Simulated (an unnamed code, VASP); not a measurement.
# Cross-check of HfO2 between VASP and the unnamed code

Aim: how closely do two programs agree when they are given the same cell, functional and k mesh? The structure shown is the end of the unnamed-code relaxation below.

Method: plane waves, with VASP 6.6.1 beside it; PBEsol, in the unnamed code.

**1. Set-up**

It takes space group P2_1/c (No. 14, monoclinic). Conventional cell: a = 4.874 Å, b = 5.156 Å, c = 4.894 Å, α = 90.00°, β = 96.24°, γ = 90.00°. Nearest to Hf lie 7 O at 1.99 to 2.19 Å. Nearest to O lie 4 Hf at 2.06 to 2.14 Å. O has 3 Hf at 1.99 to 2.19 Å nearest. Farther neighbours and most contacts between anions are not listed.

**2. The unnamed code: relaxation, PBEsol**

The unnamed code runs on its PAW soft_1 files.

This run makes the geometry at which the two programs are then compared.

input.yaml

```yaml
crystal:
  lattice:
    - [5.0965845916, 0.0, -0.0127198884]
    - [0.0, 5.177416024, 0.0]
    - [-0.8680282785, 0.0, 5.1991063682]
  atoms:
    - { symbol: Hf, position: [0.2771526256, 0.0429660143, 0.208155275] }
    - { symbol: Hf, position: [0.7228473744, 0.5429660143, 0.291844725] }
    - { symbol: Hf, position: [0.7228473744, 0.9570339857, 0.791844725] }
    - { symbol: Hf, position: [0.2771526256, 0.4570339857, 0.708155275] }
    - { symbol: O, position: [0.4471511677, 0.7581874864, 0.4800201348] }
    - { symbol: O, position: [0.5528488323, 0.2581874864, 0.0199798652] }
    - { symbol: O, position: [0.5528488323, 0.2418125136, 0.5199798652] }
    - { symbol: O, position: [0.4471511677, 0.7418125136, 0.9800201348] }
    - { symbol: O, position: [0.0711833914, 0.3372533674, 0.340940524] }
    - { symbol: O, position: [0.9288166086, 0.8372533674, 0.159059476] }
    - { symbol: O, position: [0.9288166086, 0.6627466326, 0.659059476] }
    - { symbol: O, position: [0.0711833914, 0.1627466326, 0.840940524] }
kpoints:
  mp_grid: { grid: [6, 6, 6] }
scf:
  occupations: { method: fermi_dirac, width: 0.02 }
hamiltonian:
  xc: pbesol
  pseudopotentials: { kind: paw, paw: { folder: soft_1 }, xc_functional: pbe }
basis:
  ecutwfc: 600
output:
  forces: true
  stress: true
relax:
  f_tol: 0.005
  max_steps: 70
  cell: { stress_tol: 0.02, p_target: 20 }
```

On the command line:

```bash
dft run input.yaml --threads 4 --pin off --max-ram 10240MiB --backend cpu --events-out ev --progress --plain --runs-dir out
```

Numbers of over 12 decimals in the logs are rounded to 6 here.

Output:

```text
Engine: dft, aarch64-unknown-linux-gnu
Pseudopotentials: kind: paw
Pseudopotential: Hf, paw, valence charge 26, recommended cutoff 420 eV (normal), soft_1/Hf.paw
Pseudopotential: O, paw, valence charge 6, recommended cutoff 420 eV (normal), soft_1/O.paw
Functional definition: PBEsol
  exchange = pbesol_x
  correlation = pbesol_c
Crystal: 12 atoms, lattice volume = 137.132 Å³
Basis set: ecut = 600 eV, 4587 PW (Γ), exchange–correlation on 90×90×90 points (8 copies of the dense FFT grid, shifted against one another)
Bands: 92, of which v1, the nominal top of the filled ones, is band 76 counted from 1 (75 counted from 0)
Symmetry: 4 space group operations
Space group: P21/c (ITA 14), of the structure as read, at distance tolerance 5.2e-5 Å
k-points: 80 of 216
Non-local potential: Hf, projectors of the file, l = 0: 3, l = 1: 2, l = 2: 2, l = 3: 3
Non-local potential: O, projectors of the file, l = 0: 2, l = 1: 2, l = 2: 1
PAW form: soft (Blöchl's): semilocal exchange-correlation on the pseudo side does not see the compensation charge
PAW frozen core: Hf, regenerated for the run's functional, and the local potential with it (the file was generated under x = pbe(κ = 0.804, μ = 0.219515), c = pbe(β = 0.066725))
PAW frozen core: O, regenerated for the run's functional, and the local potential with it (the file was generated under x = pbe(κ = 0.804, μ = 0.219515), c = pbe(β = 0.066725))
PAW one-centre angular grid: Hf, 590 points (default); XC on 64 Gauss nodes
PAW one-centre angular grid: O, 110 points (default); XC on 64 Gauss nodes
Initial density: superposition of atomic densities (chi_scale 0.1, normalization cell, long waves kept (reshape's long-wave potential 0.02 eV rms))
Initial wavefunctions: pseudopotential atomic-orbital guess
Functional: x = pbesol(κ = 0.804, μ = 0.123457), c = pbesol(β = 0.046)
SCF iter   1: F=—  HF=-66907.315721 eV  |F-HF|=—  |Δ(HF+E_count)|=         —  Δρ=9.34e-2  dr2=9.75e0  ethr=3.10e-3  ⟨swp⟩=6.0  Hψ=22657  notcnv=0  defer=309
preconditioner: auto → Resta (q_TF=auto, 2.776 Å⁻¹)  ε∞=4.9  [insulator: Δε(μ)=2.963 eV  Ē_g=19.208 eV  σ=0.020 eV  W_gap=1.00  n_scr=48 (ndim 8)  ℏωp=38.1 eV  f_vac=0.007  D(μ)=0.00/eV (n_scr^D=0)  ε∞_Penn≈4.9]
SCF iter   2: F=—  HF=-66905.081679 eV  |F-HF|=—  |Δ(HF+E_count)|=    2.23e0  Δρ=4.19e-2  dr2=2.25e0  ethr=3.10e-3  ⟨swp⟩=3.0  Hψ=15041  notcnv=0  defer=807
SCF iter   3: F=—  HF=-66904.448561 eV  |F-HF|=—  |Δ(HF+E_count)|=   6.33e-1  Δρ=2.23e-2  dr2=6.87e-1  ethr=1.48e-3  ⟨swp⟩=2.0  Hψ=11467  notcnv=0  defer=807
SCF iter   4: F=—  HF=-66904.281574 eV  |F-HF|=—  |Δ(HF+E_count)|=   1.67e-1  Δρ=8.60e-3  dr2=6.96e-2  ethr=4.52e-4  ⟨swp⟩=3.0  Hψ=13536  notcnv=0  defer=807
SCF iter   5: F=—  HF=-66904.310224 eV  |F-HF|=—  |Δ(HF+E_count)|=   2.87e-2  Δρ=3.46e-3  dr2=2.17e-2  ethr=4.58e-5  ⟨swp⟩=2.0  Hψ=12012  notcnv=0  defer=811
SCF iter   6: F=—  HF=-66904.300879 eV  |F-HF|=—  |Δ(HF+E_count)|=   9.35e-3  Δρ=9.18e-4  dr2=1.14e-3  ethr=1.43e-5  ⟨swp⟩=2.0  Hψ=13124  notcnv=0  defer=811
SCF iter   7: F=—  HF=-66904.302448 eV  |F-HF|=—  |Δ(HF+E_count)|=   1.57e-3  Δρ=5.57e-4  dr2=3.50e-4  ethr=7.51e-7  ⟨swp⟩=2.0  Hψ=12962  notcnv=0  defer=811
SCF iter   8: F=—  HF=-66904.302489 eV  |F-HF|=—  |Δ(HF+E_count)|=   4.14e-5  Δρ=1.43e-4  dr2=2.58e-5  ethr=2.30e-7  ⟨swp⟩=2.0  Hψ=11349  notcnv=0  defer=811
SCF iter   9: F=—  HF=-66904.302397 eV  |F-HF|=—  |Δ(HF+E_count)|=   9.21e-5  Δρ=9.07e-5  dr2=8.33e-6  ethr=1.70e-8  ⟨swp⟩=2.0  Hψ=11948  notcnv=0  defer=811
SCF iter  10: F=—  HF=-66904.302396 eV  |F-HF|=—  |Δ(HF+E_count)|=   7.52e-7  Δρ=1.44e-5  dr2=2.61e-7  ethr=5.48e-9  ⟨swp⟩=2.0  Hψ=11300  notcnv=0  defer=811
SCF iter  11: F=-66904.302397 eV  HF=-66904.302397 eV  |F-HF|=1.11e-8  |Δ(HF+E_count)|=   1.69e-7  Δρ=3.99e-6  dr2=2.23e-8  ethr=6.58e-11  ⟨swp⟩=4.0  Hψ=25838  notcnv=0
SCF 1 converged in 11 iterations: F = -66904.302397 eV  dr2 = 2.23e-8
  greatest PAW one-centre occupation: 0.999 electrons in one spin orbital (limit 2), on the Hf atom at site 3 (counted from 0), in its partial waves of l = 0
relax step   1: F+E_penalty+E_count = -66904.30239654 eV  Δ(F+E_penalty+E_count) = +0.000e0 eV  max|allowed force component| = 1.886e-3 eV/Å  Δτ_max = 0.0000 Å  P = +0.001 GPa  Ω = 137.132 Å³  (11 SCF iters, dr2 threshold 1.00e-7 eV, accepted)
[...]
relax step   7: F+E_penalty+E_count = -66903.40310891 eV  Δ(F+E_penalty+E_count) = -1.527e-1 eV  max|allowed force component| = 1.876e-2 eV/Å  Δτ_max = 0.0387 Å  P = +19.964 GPa  Ω = 122.194 Å³  energy of the carried Pulay correction = +2.180e-3 eV  (6 SCF iters, dr2 threshold 1.20e-6 eV, accepted)
[...]
relax step   8: F+E_penalty+E_count = -66903.41163454 eV  Δ(F+E_penalty+E_count) = -8.526e-3 eV  max|allowed force component| = 4.823e-3 eV/Å  Δτ_max = 0.0043 Å  P = +20.013 GPa  Ω = 122.261 Å³  energy of the carried Pulay correction = +2.170e-3 eV  (7 SCF iters, dr2 threshold 2.20e-8 eV, accepted)
[...]
relax step   9: F+E_penalty+E_count = -66903.40975981 eV  Δ(F+E_penalty+E_count) = +1.875e-3 eV  max|allowed force component| = 4.808e-3 eV/Å  Δτ_max = 0.0000 Å  P = +20.012 GPa  Ω = 122.261 Å³  stress off target by 1.65e-2 GPa  SCF on the basis re-selected at this cell (its energy is not comparable with the rows above)  (6 SCF iters)
basis re-selected at this cell: Δ(F+E_penalty+E_count) = +1.875e-3 eV, ΔP = -0.001 GPa vs the last step (what re-selecting the basis moved, of the pressure what is left beyond the Pulay correction that the steps carried, after the strain that the cell walked since its last selection, with what the two solves' SCF thresholds leave and, on support functions, any second-order correction that the steps lacked; it is no measure of the basis error at this ecutwfc). The dense FFT grid was sized anew with the basis: this SCF ran on 40×45×40 points, the steps before it on 45×45×45, so part of this shift can come from that change (see relax.cell in the input reference). [rest of the remark cut]
SCF converged after 6 iterations
Free energy (F): -66903.409760 eV
Harris-Foulkes:  -66903.409760 eV  (|F-HF|=1.46e-11)
Internal energy: -66903.409760 eV  (E = F + TS)
E sigma→0 (E₀):  -66903.409760 eV
Fermi energy:    17.373710 eV
--- Per-component energies (eV) ---
  E_band       = 193.181699
  E_kinetic    = 2997.563488
  E_local      = -27595.822980  (includes V_loc(G=0)·N_el)
  E_nonlocal   = 713.063888
  E_hartree    = 13232.468203
  E_xc         = -1631.374858
  E_vxc        = -1754.479891  (∫ρ·V_xc dr)
  E_paw        = -31582.915533  (= ΣΔE_a)
  E_vpaw       = -632.080915  (= ΣTr[D̂ρ^β])
  E_aug_tail   = 0.001663  (compensation charges beyond the density's cutoff)
  E_ewald      = -23041.680160
  E_core_change = 5.286528  (= ΣΔE_core)
  E_smearing   = -0.000000  (= −TS)
  E_closure    = 0.000000  (closes the sum)
  Σ components = -66903.409760   (vs F -66903.409760, Δ=0.00e0)
--- Forces (eV/Å), atoms counted from 1 ---
  atom   1  Hf     0.00480763    -0.00341797     0.00174574
  atom   2  Hf    -0.00480763    -0.00341797    -0.00174574
  atom   3  Hf    -0.00480763     0.00341797    -0.00174574
  atom   4  Hf     0.00480763     0.00341797     0.00174574
  atom   5  O     -0.00033900    -0.00061125    -0.00025551
  atom   6  O      0.00033900    -0.00061125     0.00025551
  atom   7  O      0.00033900     0.00061125     0.00025551
  atom   8  O     -0.00033900     0.00061125    -0.00025551
  atom   9  O     -0.00025304     0.00053520     0.00029208
  atom  10  O      0.00025304     0.00053520    -0.00029208
  atom  11  O      0.00025304    -0.00053520    -0.00029208
  atom  12  O     -0.00025304    -0.00053520     0.00029208
  max |Σ_I F_I| component: 8.67e-19 eV/Å
--- Stress (GPa, compression-positive) ---
       20.009875      -0.000000       0.000677
       -0.000000      20.016463       0.000000
        0.000677       0.000000      20.010449
  P = ⅓ Tr σ = 20.0123 GPa (200.123 kbar)
--- Relaxed structure (8 steps of the walk, 8 accepted, 1 SCFs on fresh bases) ---
  F+E_penalty+E_count = -66903.40975981 eV   max|allowed force component| = 4.808e-3 eV/Å   (the final SCF, on the basis selected at the relaxed cell)
  cell:  # Å, volume = 122.2608 Å³
    - [4.872328, 3.43041533608816e-17, 0.141772]
    - [3.4668361710800184e-17, 5.156131, -7.206314711866631e-17]
    - [-0.673113, -7.817743128139098e-17, 4.847027]
  atoms:
    - { symbol: Hf, position: [0.275171, 0.037881, 0.216565] }
    - { symbol: Hf, position: [0.724829, 0.537881, 0.283435] }
    - { symbol: Hf, position: [0.724829, 0.962119, 0.783435] }
    - { symbol: Hf, position: [0.275171, 0.462119, 0.716565] }
    - { symbol: O, position: [0.441387, 0.762180, 0.492523] }
    - { symbol: O, position: [0.558613, 0.262180, 0.0074772] }
    - { symbol: O, position: [0.558613, 0.237820, 0.507477] }
    - { symbol: O, position: [0.441387, 0.737820, 0.992523] }
    - { symbol: O, position: [0.102326, 0.389033, 0.292388] }
    - { symbol: O, position: [0.897674, 0.889033, 0.207612] }
    - { symbol: O, position: [0.897674, 0.610967, 0.707612] }
    - { symbol: O, position: [0.102326, 0.110967, 0.792388] }
```

Together with a second run for the bands (not shown), it took 5.3 min on 4 threads of Arm Neoverse V1, shared host.

[end of part 1 of 2]

[Lines on the potential files, build, host, timing and source positions are cut from VASP's logs without a mark.]

[Logs are printed without paths, hosts, clocks, repeated set-up lines and the standing remarks that a program may print on its own settings, such as how far it seeks lower states.]

[Hosts, paths, dates, database ids (printed as entryN), source tags and the programs' standing remarks are cut or masked in the printed files.]

[VASP runs that did not converge can be left out without a line of their own.]
